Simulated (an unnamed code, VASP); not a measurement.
# TaN in two plane-wave programs

Wanted: the spread between two codes on one cell, functional and k mesh. Of the first pair: The structure shown is the end of the unnamed-code relaxation below.

Main program and level: unnamed code; plane waves, with VASP 6.6.1 beside it; PBEsol.

## Step 1: The structure

Symmetry: R-3m, No. 166, trigonal system. The conventional cell has a = 3.001 Å, b = 3.001 Å, c = 7.926 Å, α = 90.00°, β = 90.00°, γ = 120.00°. Nearest to N lie 6 Ta at 2.18 Å. Nearest to Ta lie 6 N at 2.18 Å. Farther neighbours and most contacts between anions are not listed.

Structure file:

```cif
data_structure
_symmetry_space_group_name_H-M 'P 1'
_symmetry_Int_Tables_number 1
_cell_length_a 3.1594
_cell_length_b 3.1594
_cell_length_c 3.1594
_cell_angle_alpha 56.703
_cell_angle_beta 56.703
_cell_angle_gamma 56.703
_cell_volume 20.60
loop_
_atom_site_label
_atom_site_type_symbol
_atom_site_fract_x
_atom_site_fract_y
_atom_site_fract_z
_atom_site_occupancy
N1 N 0.00000 0.00000 0.00000 1
Ta2 Ta 0.50000 0.50000 0.50000 1
```

## Step 2: unnamed code: relaxation, PBEsol

The unnamed code runs on its PAW soft_1 files.

This run makes the geometry at which the two programs are then compared.

Input file input.yaml:

```yaml
crystal:
  lattice:
    - [0.0882184173, 2.2099903302, 2.2099903302]
    - [2.2099903302, 0.0882184173, 2.2099903302]
    - [2.2099903302, 2.2099903302, 0.0882184173]
  atoms:
    - { symbol: "N", position: [0.0, 0.0, 0.0] }
    - { symbol: Ta, position: [0.5, 0.5, 0.5] }
  conventional_axes: [[-1, 1, 0], [0, -1, 1], [1, 1, 1]]
kpoints:
  mp_grid: { grid: [16, 16, 16] }
hamiltonian:
  xc: pbesol
  pseudopotentials: { kind: paw, paw: { folder: soft_1 }, xc_functional: pbe }
scf:
  occupations: { method: methfessel_paxton, width: 0.2 }
output:
  forces: true
  stress: true
  eigenvalues: true
relax:
  adjacent_minimum: "off"
  f_tol: 0.001
  max_steps: 60
  cell: { stress_tol: 0.01, fix: [a, b, gamma] }
```

On the command line:

```console
dft run input.yaml --threads 4 --pin off --max-ram 10240MiB --backend cpu --events-out ev --progress --plain --runs-dir out
```

Numbers of over 12 decimals in the logs are rounded to 6 here.

Output:

```text
Engine: dft, x86_64-unknown-linux-gnu
Pseudopotentials: kind: paw
Pseudopotential: N, paw, valence charge 5, recommended cutoff 420 eV (normal), soft_1/N.paw
Pseudopotential: Ta, paw, valence charge 13, recommended cutoff 420 eV (normal), soft_1/Ta.paw
Functional definition: PBEsol
  exchange = pbesol_x
  correlation = pbesol_c
Crystal: 2 atoms, lattice volume = 20.296 Å³
Basis set: ecut = 420 eV, 387 PW (Γ), exchange–correlation on 48×48×48 points (8 copies of the dense FFT grid, shifted against one another)
Bands: 13, of which v1, the nominal top of the filled ones, is band 9 counted from 1 (8 counted from 0)
Symmetry: 12 space group operations
Space group: R-3m (ITA 166), of the structure as read, at distance tolerance 2.7e-5 Å
k-points: 417 of 4096
Non-local potential: N, projectors of the file, l = 0: 2, l = 1: 2, l = 2: 1
Non-local potential: Ta, projectors of the file, l = 0: 3, l = 1: 2, l = 2: 2, l = 3: 1
PAW form: soft (Blöchl's): semilocal exchange-correlation on the pseudo side does not see the compensation charge
PAW frozen core: N, regenerated for the run's functional, and the local potential with it (the file was generated under x = pbe(κ = 0.804, μ = 0.219515), c = pbe(β = 0.066725))
PAW frozen core: Ta, regenerated for the run's functional, and the local potential with it (the file was generated under x = pbe(κ = 0.804, μ = 0.219515), c = pbe(β = 0.066725))
PAW one-centre angular grid: N, 110 points (default); XC on 64 Gauss nodes
PAW one-centre angular grid: Ta, 590 points (default); XC on 64 Gauss nodes
Initial density: superposition of atomic densities (chi_scale 0.1, normalization cell, long waves kept (reshape's long-wave potential 0.00 eV rms))
Initial wavefunctions: pseudopotential atomic-orbital guess
Functional: x = pbesol(κ = 0.804, μ = 0.123457), c = pbesol(β = 0.046)
SCF iter   1: F=—  HF=-10188.048202 eV  |F-HF|=—  |Δ(HF+E_count)|=         —  Δρ=5.16e-2  dr2=5.38e-1  ethr=3.10e-3  ⟨swp⟩=5.0  Hψ=57870  notcnv=0
automatic band count: the SCF goes on with 17 bands, as 13 were too few: the levels above may hold too much charge
preconditioner: auto → none  [metal: Δε(μ)=0.019 eV  Ē_g=16.404 eV  σ=0.200 eV  W_gap=0.08  n_scr=8 (ndim 8)  ℏωp=26.1 eV  f_vac=0.000  D(μ)=0.66/eV (n_scr^D=2)  sad-step TF]
SCF iter   2: F=—  HF=-10188.010888 eV  |F-HF|=—  |Δ(HF+E_count)|=   3.73e-2  S|Δr|=    0.00e0  Δρ=3.66e-2  dr2=3.05e-1  ethr=2.99e-3  ⟨swp⟩=1.0  Hψ=10425  notcnv=0
SCF iter   3: F=—  HF=-10187.939748 eV  |F-HF|=—  |Δ(HF+E_count)|=   7.11e-2  S|Δr|=    0.00e0  Δρ=3.09e-3  dr2=4.80e-4  ethr=1.69e-3  ⟨swp⟩=2.5  Hψ=9593  notcnv=0
SCF iter   4: F=—  HF=-10187.940054 eV  |F-HF|=—  |Δ(HF+E_count)|=   3.06e-4  S|Δr|=    0.00e0  Δρ=6.13e-4  dr2=8.95e-5  ethr=2.67e-6  ⟨swp⟩=2.7  Hψ=13155  notcnv=0  defer=613
SCF iter   5: F=—  HF=-10187.940033 eV  |F-HF|=—  |Δ(HF+E_count)|=   2.05e-5  S|Δr|=    0.00e0  Δρ=7.67e-5  dr2=1.12e-6  ethr=4.97e-7  ⟨swp⟩=2.4  Hψ=8511  notcnv=0  defer=690
SCF iter   6: F=-10187.940033 eV  HF=-10187.940033 eV  |F-HF|=2.79e-9  |Δ(HF+E_count)|=   2.53e-7  S|Δr|=    0.00e0  Δρ=1.30e-5  dr2=8.19e-9  ethr=5.56e-10  ⟨swp⟩=8.6  Hψ=33303  notcnv=0
SCF 1 converged in 6 iterations: F = -10187.940033 eV  dr2 = 8.19e-9
  greatest PAW one-centre occupation: 0.999 electrons in one spin orbital (limit 2), on the Ta atom at site 1 (counted from 0), in its partial waves of l = 0
relax step   1: F+E_penalty+E_count = -10187.94003306 eV  Δ(F+E_penalty+E_count) = +0.000e0 eV  max|allowed force component| = 1.262e-29 eV/Å  Δτ_max = 0.0000 Å  P = +11.916 GPa  Ω = 20.296 Å³  fix = [a, b, gamma]  reactions: a +14.380, b +14.380 GPa  (6 SCF iters, dr2 threshold 1.00e-7 eV, accepted)
[...]
relax step   5: F+E_penalty+E_count = -10187.94662780 eV  Δ(F+E_penalty+E_count) = -6.818e-4 eV  max|allowed force component| = 4.970e-29 eV/Å  Δτ_max = 0.0000 Å  P = +6.190 GPa  Ω = 20.597 Å³  fix = [a, b, gamma]  reactions: a +9.235, b +9.235 GPa  stress off target by 9.81e-2 GPa on what of the cell is left free  SCF on the basis re-selected at this cell (its energy is not comparable with the rows above)  (5 SCF iters)
[...]
relax step   6: F+E_penalty+E_count = -10187.94662145 eV  Δ(F+E_penalty+E_count) = +6.345e-6 eV  max|allowed force component| = 4.733e-30 eV/Å  Δτ_max = 0.0000 Å  P = +6.118 GPa  Ω = 20.601 Å³  energy of the carried Pulay correction = -7.679e-6 eV  fix = [a, b, gamma]  reactions: a +9.171, b +9.171 GPa  (3 SCF iters, dr2 threshold 2.41e-8 eV, accepted)
[...]
relax step   7: F+E_penalty+E_count = -10187.94662057 eV  Δ(F+E_penalty+E_count) = +8.887e-7 eV  max|allowed force component| = 1.893e-29 eV/Å  Δτ_max = 0.0000 Å  P = +6.109 GPa  Ω = 20.601 Å³  energy of the carried Pulay correction = -8.582e-6 eV  fix = [a, b, gamma]  reactions: a +9.163, b +9.163 GPa  (3 SCF iters, dr2 threshold 2.66e-10 eV, accepted)
[...]
relax step   8: F+E_penalty+E_count = -10187.94662957 eV  Δ(F+E_penalty+E_count) = -9.010e-6 eV  max|allowed force component| = 2.998e-29 eV/Å  Δτ_max = 0.0000 Å  P = +6.109 GPa  Ω = 20.601 Å³  fix = [a, b, gamma]  reactions: a +9.163, b +9.163 GPa  stress off target by 4.67e-4 GPa on what of the cell is left free  SCF on the basis re-selected at this cell (its energy is not comparable with the rows above)  (3 SCF iters)
basis re-selected at this cell: Δ(F+E_penalty+E_count) = -9.010e-6 eV, ΔP = +0.000 GPa vs the last step (what re-selecting the basis moved, of the pressure what is left beyond the Pulay correction that the steps carried, after the strain that the cell walked since its last selection, with what the two solves' SCF thresholds leave and, on support functions, any second-order correction that the steps lacked; it is no m [...]
SCF converged after 3 iterations
Stability not checked: this state was not tested for a lower state beside it, because cold or Methfessel-Paxton smearing, or corrected tetrahedra, fill the levels in a way that the test cannot read (fill_not_monotonic; see scf.lower_state_search)
Free energy (F): -10187.946630 eV
Harris-Foulkes:  -10187.946630 eV  (|F-HF|=3.64e-12)
Internal energy: -10187.946610 eV  (E = F + TS)
E sigma→0 (E₀):  -10187.946625 eV
Entropy (-TS):   -0.000020 eV (-0.010 meV/atom)
Fermi energy:    22.092099 eV
--- Per-component energies (eV) ---
  E_band       = -36.464050
  E_kinetic    = 526.960579
  E_local      = -548.624328  (includes V_loc(G=0)·N_el)
  E_nonlocal   = 26.615241
  E_hartree    = 197.642353
  E_xc         = -379.804906
  E_vxc        = -311.262530  (∫ρ·V_xc dr)
  E_paw        = -8304.847136  (= ΣΔE_a)
  E_vpaw       = -125.438667  (= ΣTr[D̂ρ^β])
  E_aug_tail   = 0.000931  (compensation charges beyond the density's cutoff)
  E_ewald      = -1706.131156
  E_core_change = 0.241812  (= ΣΔE_core)
  E_smearing   = -0.000020  (= −TS)
  E_closure    = 0.000000  (closes the sum)
  Σ components = -10187.946630   (vs F -10187.946630, Δ=0.00e0)
--- Forces (eV/Å), atoms counted from 1 ---
  atom   1  N      0.00000000     0.00000000     0.00000000
  atom   2  Ta     0.00000000    -0.00000000     0.00000000
  max |Σ_I F_I| component: 7.47e-29 eV/Å
--- Stress (GPa, compression-positive) ---
        6.109085      -3.054309      -3.054309
       -3.054309       6.109085      -3.054309
       -3.054309      -3.054309       6.109085
  P = ⅓ Tr σ = 6.1091 GPa (61.091 kbar)
--- Band table (eV; the first three rows and the last of 417) ---
  k-point 0: bands = [... 5 lower, 17.9835, 18.4627, 18.4627, 19.0776, 20.3004, 20.3004, 22.3128, 22.3128, ... 4 higher]
  k-point 1: bands = [... 5 lower, 17.5931, 17.9469, 18.1263, 19.2986, 20.4392, 20.4616, 22.7273, 22.7383, ... 4 higher]
  k-point 2: bands = [... 5 lower, 16.7874, 16.9150, 17.4125, 19.7327, 20.7010, 20.8186, 23.7344, 23.7436, ... 4 higher]
  k-point 416: bands = [... 5 lower, 11.4571, 14.8704, 14.8704, 23.7649, 23.7649, 23.8107, 26.3502, 29.5662, ... 4 higher]
--- Relaxed structure (6 steps of the walk, 6 accepted, 2 SCFs on fresh bases) ---
  F+E_penalty+E_count = -10187.94662957 eV   max|allowed force component| = 2.998e-29 eV/Å   (the final SCF, on the basis selected at the relaxed cell)
  cell:  # Å, volume = 20.6013 Å³
    - [0.110861, 2.232633, 2.232633]
    - [2.232633, 0.110861, 2.232633]
    - [2.232633, 2.232633, 0.110861]
  atoms:
    - { symbol: N, position: [0, 0, 0] }
    - { symbol: Ta, position: [0.500000, 0.5, 0.500000] }
```

Wall time 11 s (4 threads of Intel Xeon Platinum 8488C (Sapphire Rapids), shared host); peak memory 0.6 GiB.

## Step 3: VASP: single point, PBEsol

The same cell, functional, mesh and smearing now go to VASP, with its own data sets.

Lines of VASP's logs that name or quote its potential files are left out.

Input file INCAR:

```
SYSTEM = TaN
PREC = Accurate
ENCUT = 600
EDIFF = 1E-06
NELM = 120
ISMEAR = 1
SIGMA = 0.2
LREAL = .FALSE.
ALGO = Normal
GGA = PS
NBANDS = 14
LASPH = .TRUE.
LORBIT = 11
LWAVE = .FALSE.
LCHARG = .FALSE.
ISIF = 2
GGA_COMPAT = .FALSE.
KPAR = 2
```

Input file POSCAR:

```
TaN
1.0
    0.1108610817      2.2326329946      2.2326329946
    2.2326329946      0.1108610817      2.2326329946
    2.2326329946      2.2326329946      0.1108610817
N Ta
1 1
Direct
    0.0000000000      0.0000000000      0.0000000000
    0.5000000000      0.5000000000      0.5000000000
```

Input file KPOINTS:

```
Automatic mesh
0
Gamma
16 16 16
0 0 0
```

PAW data sets: N and Ta_pv (PBE family, release 64).

On the command line:

```console
mpirun -np 2 vasp_std
```

Output:

```text
[banner, memory and clock lines left out]
running    2 mpi-ranks, on    1 nodes
 distrk:  each k-point on    1 cores,    2 groups
 distr:  one band on    1 cores,    1 groups

 POSCAR found type information on POSCAR N Ta
 POSCAR found :  2 types and       2 ions
|                                                                             |
|               ----> ADVICE to this user running VASP <----                  |
|                                                                             |
|     You enforced a specific xc type in the INCAR file but a different       |
|     [... a line on the potential file left out ...]
|     I HOPE YOU KNOW WHAT YOU ARE DOING!                                     |
|                                                                             |

 LDA part: xc-table for (Slater+PW92), standard interpolation
 POSCAR, INCAR and KPOINTS ok, starting setup
 FFT: planning ... GRIDC
 FFT: planning ... GRID_SOFT
 FFT: planning ... GRID
 WAVECAR not read
 entering main loop
       N       E                     dE             d eps       ncg     rms          rms(c)
DAV:   1     0.971498075747E+02    0.97150E+02   -0.97740E+03 11676   0.136E+03
DAV:   2    -0.226730117317E+02   -0.11982E+03   -0.11284E+03 14196   0.344E+02
DAV:   3    -0.259504727611E+02   -0.32775E+01   -0.32308E+01 13726   0.537E+01
DAV:   4    -0.259682373970E+02   -0.17765E-01   -0.17756E-01 13482   0.400E+00
DAV:   5    -0.259683498070E+02   -0.11241E-03   -0.11241E-03 13732   0.296E-01    0.258E+01
DAV:   6    -0.232906230045E+02    0.26777E+01   -0.56548E+00 13938   0.278E+01    0.109E+01
DAV:   7    -0.232135381882E+02    0.77085E-01   -0.38986E-01 14550   0.605E+00    0.737E+00
DAV:   8    -0.231800761979E+02    0.33462E-01   -0.12878E-01 14094   0.333E+00    0.157E+00
DAV:   9    -0.231755354915E+02    0.45407E-02   -0.12338E-02 13038   0.997E-01    0.319E-01
DAV:  10    -0.231754202188E+02    0.11527E-03   -0.50950E-04 16012   0.286E-01    0.115E-01
DAV:  11    -0.231753860834E+02    0.34135E-04   -0.59539E-05 13422   0.851E-02    0.160E-02
DAV:  12    -0.231753861125E+02   -0.29145E-07   -0.35996E-06 15084   0.198E-02
   1 F= -.23175386E+02 E0= -.23175337E+02  d E =-.147470E-03
```

Parts of OUTCAR (step 3):

```text
ion  position               nearest neighbor table
   1  0.000  0.000  0.000-   2 2.18   2 2.18   2 2.18   2 2.18   2 2.18   2 2.18
   2  0.500  0.500  0.500-   1 2.18   1 2.18   1 2.18   1 2.18   1 2.18   1 2.18

  LATTYP: Found a trigonal (rhomboedric) cell.
 ALAT       =     3.1593654991
 COS(alpha) =     0.5489780797

 Subroutine GETGRP returns: Found 12 space group operations
 (whereof 12 operations were pure point group operations)

The static configuration has the point symmetry D_3d.

 Found    417 irreducible k-points:

   k-points           NKPTS =    417   k-points in BZ     NKDIM =    417   number of bands    NBANDS=     14

   dimension x,y,z NGX =    28 NGY =   28 NGZ =   28
   dimension x,y,z NGXF=    56 NGYF=   56 NGZF=   56

   ENCUT  =  600.0 eV  44.10 Ry    6.64 a.u.   6.31  6.31  6.31*2*pi/ulx,y,z

   NELECT =      16.0000    total number of electrons

 k-points in reciprocal lattice and weights: Automatic mesh
   0.00000000  0.00000000  0.00000000       0.000
   0.06250000  0.00000000 -0.00000000       0.001
   0.12500000  0.00000000 -0.00000000       0.001
   0.18750000  0.00000000 -0.00000000       0.001
   0.25000000  0.00000000 -0.00000000       0.001
   0.31250000  0.00000000  0.00000000       0.001
   0.37500000  0.00000000 -0.00000000       0.001
   0.43750000  0.00000000  0.00000000       0.001
   0.50000000  0.00000000 -0.00000000       0.001
[...]
-0.43750000  0.50000000  0.43750000       0.001
   0.50000000  0.50000000  0.50000000       0.000

 average (electrostatic) potential at core
       1 -61.0039       2 -34.1867

 E-fermi :   9.6698

 k-point     1 :       0.0000    0.0000    0.0000
  band No.  band energies     occupation
    ...
      6       6.0586      2.00000
      7       6.0586      2.00000
      8       6.6412      2.00000
      9       7.8635      2.00000
     10       7.8635      2.00000
     11       9.8696     -0.05014
     12       9.8696     -0.05014
     13      11.7164     -0.00000
     14      19.2019      0.00000

 k-point     2 :       0.0625    0.0000   -0.0000
  band No.  band energies     occupation
    ...
      6       5.5360      2.00000
      7       5.7173      2.00000
      8       6.8656      2.00000
      9       8.0030      2.00000
     10       8.0300      2.00000
     11      10.2885     -0.00011
     12      10.3000     -0.00008
     13      12.0237     -0.00000
     14      19.5461      0.00000

 k-point     3 :       0.1250    0.0000   -0.0000
  band No.  band energies     occupation
    ...
      6       4.4974      2.00000
      7       4.9968      2.00000
      8       7.3003      2.00000
      9       8.2752      2.00000
     10       8.3832      2.00000
     11      11.3026     -0.00000
     12      11.3128     -0.00000
     13      12.7988     -0.00000
     14      20.4918      0.00000

  Total        0.9418441      0.9418441      0.9418441     -0.3863521     -0.3863521     -0.3863521
  in kB       73.2477261     73.2477261     73.2477261    -30.0468131    -30.0468131    -30.0468131
  external PRESSURE =      73.2477261 kB  Pullay stress =       0.0000000 kB

  energy-cutoff  :      600.00
  volume of cell :       20.60
      direct lattice vectors                 reciprocal lattice vectors
     0.110861082  2.232632995  2.232632995    -0.241360996  0.229943198  0.229943198
     2.232632995  0.110861082  2.232632995     0.229943198 -0.241360996  0.229943198
     2.232632995  2.232632995  0.110861082     0.229943198  0.229943198 -0.241360996

 POSITION                                       TOTAL-FORCE (eV/Angst)
 -----------------------------------------------------------------------------------
      0.00000      0.00000      0.00000         0.000000     -0.000000      0.000000
      2.28806      2.28806      2.28806         0.000000      0.000000     -0.000000
 -----------------------------------------------------------------------------------
    total drift:                                0.000000      0.000000      0.000000

  FREE ENERGIE OF THE ION-ELECTRON SYSTEM (eV)
  ---------------------------------------------------
  free  energy   TOTEN  =       -23.1753861125 eV

  energy  without entropy=      -23.1752386429  energy(sigma->0) =      -23.17533696

 total charge
# of ion       s       p       d       tot
------------------------------------------
    1        1.222   2.542   0.000   3.764
    2        0.285   6.241   2.501   9.028
--------------------------------------------------
tot          1.507   8.783   2.501  12.792

[... 3 further parts left out ...]
```

The run ends at a pressure of 7.32 GPa.

## Step 4: Side by side

Known differences besides the potentials themselves: the data sets hold 18 valence electrons in the unnamed code (on its PAW soft_1 files) and 16 in VASP; the cutoff is 420 eV in the unnamed code and 600 eV in VASP; the unnamed code makes its cores anew for this functional, VASP keeps those of its PBE data sets; the unnamed code's pressure holds a Pulay correction, VASP's none. Total energies have different zeros and are not compared.

Both answers:

```csv
quantity,unnamed code,VASP,difference
pressure (GPa),6.11,7.32,-1.22
```

## Step 5: Other set-ups

Further runs change the set-up of one program: the unnamed code's method, potentials or start, or VASP's data sets, cutoff or form of LDA. The table gives that difference for each run.

```csv
run,pressure (GPa)
as above,-1.2
VASP with the data sets N and Ta_sv_GW,-0.37
```

(Continued in part 2 of 2.)

[Lines on the potential files, build, host, timing and source positions are cut from VASP's logs without a mark.]

[Logs are printed without paths, hosts, clocks, repeated set-up lines and the standing remarks that a program may print on its own settings, such as how far it seeks lower states.]

[Hosts, paths, dates, database ids (printed as entryN), source tags and the programs' standing remarks are cut or masked in the printed files.]

[VASP runs that did not converge can be left out without a line of their own.]
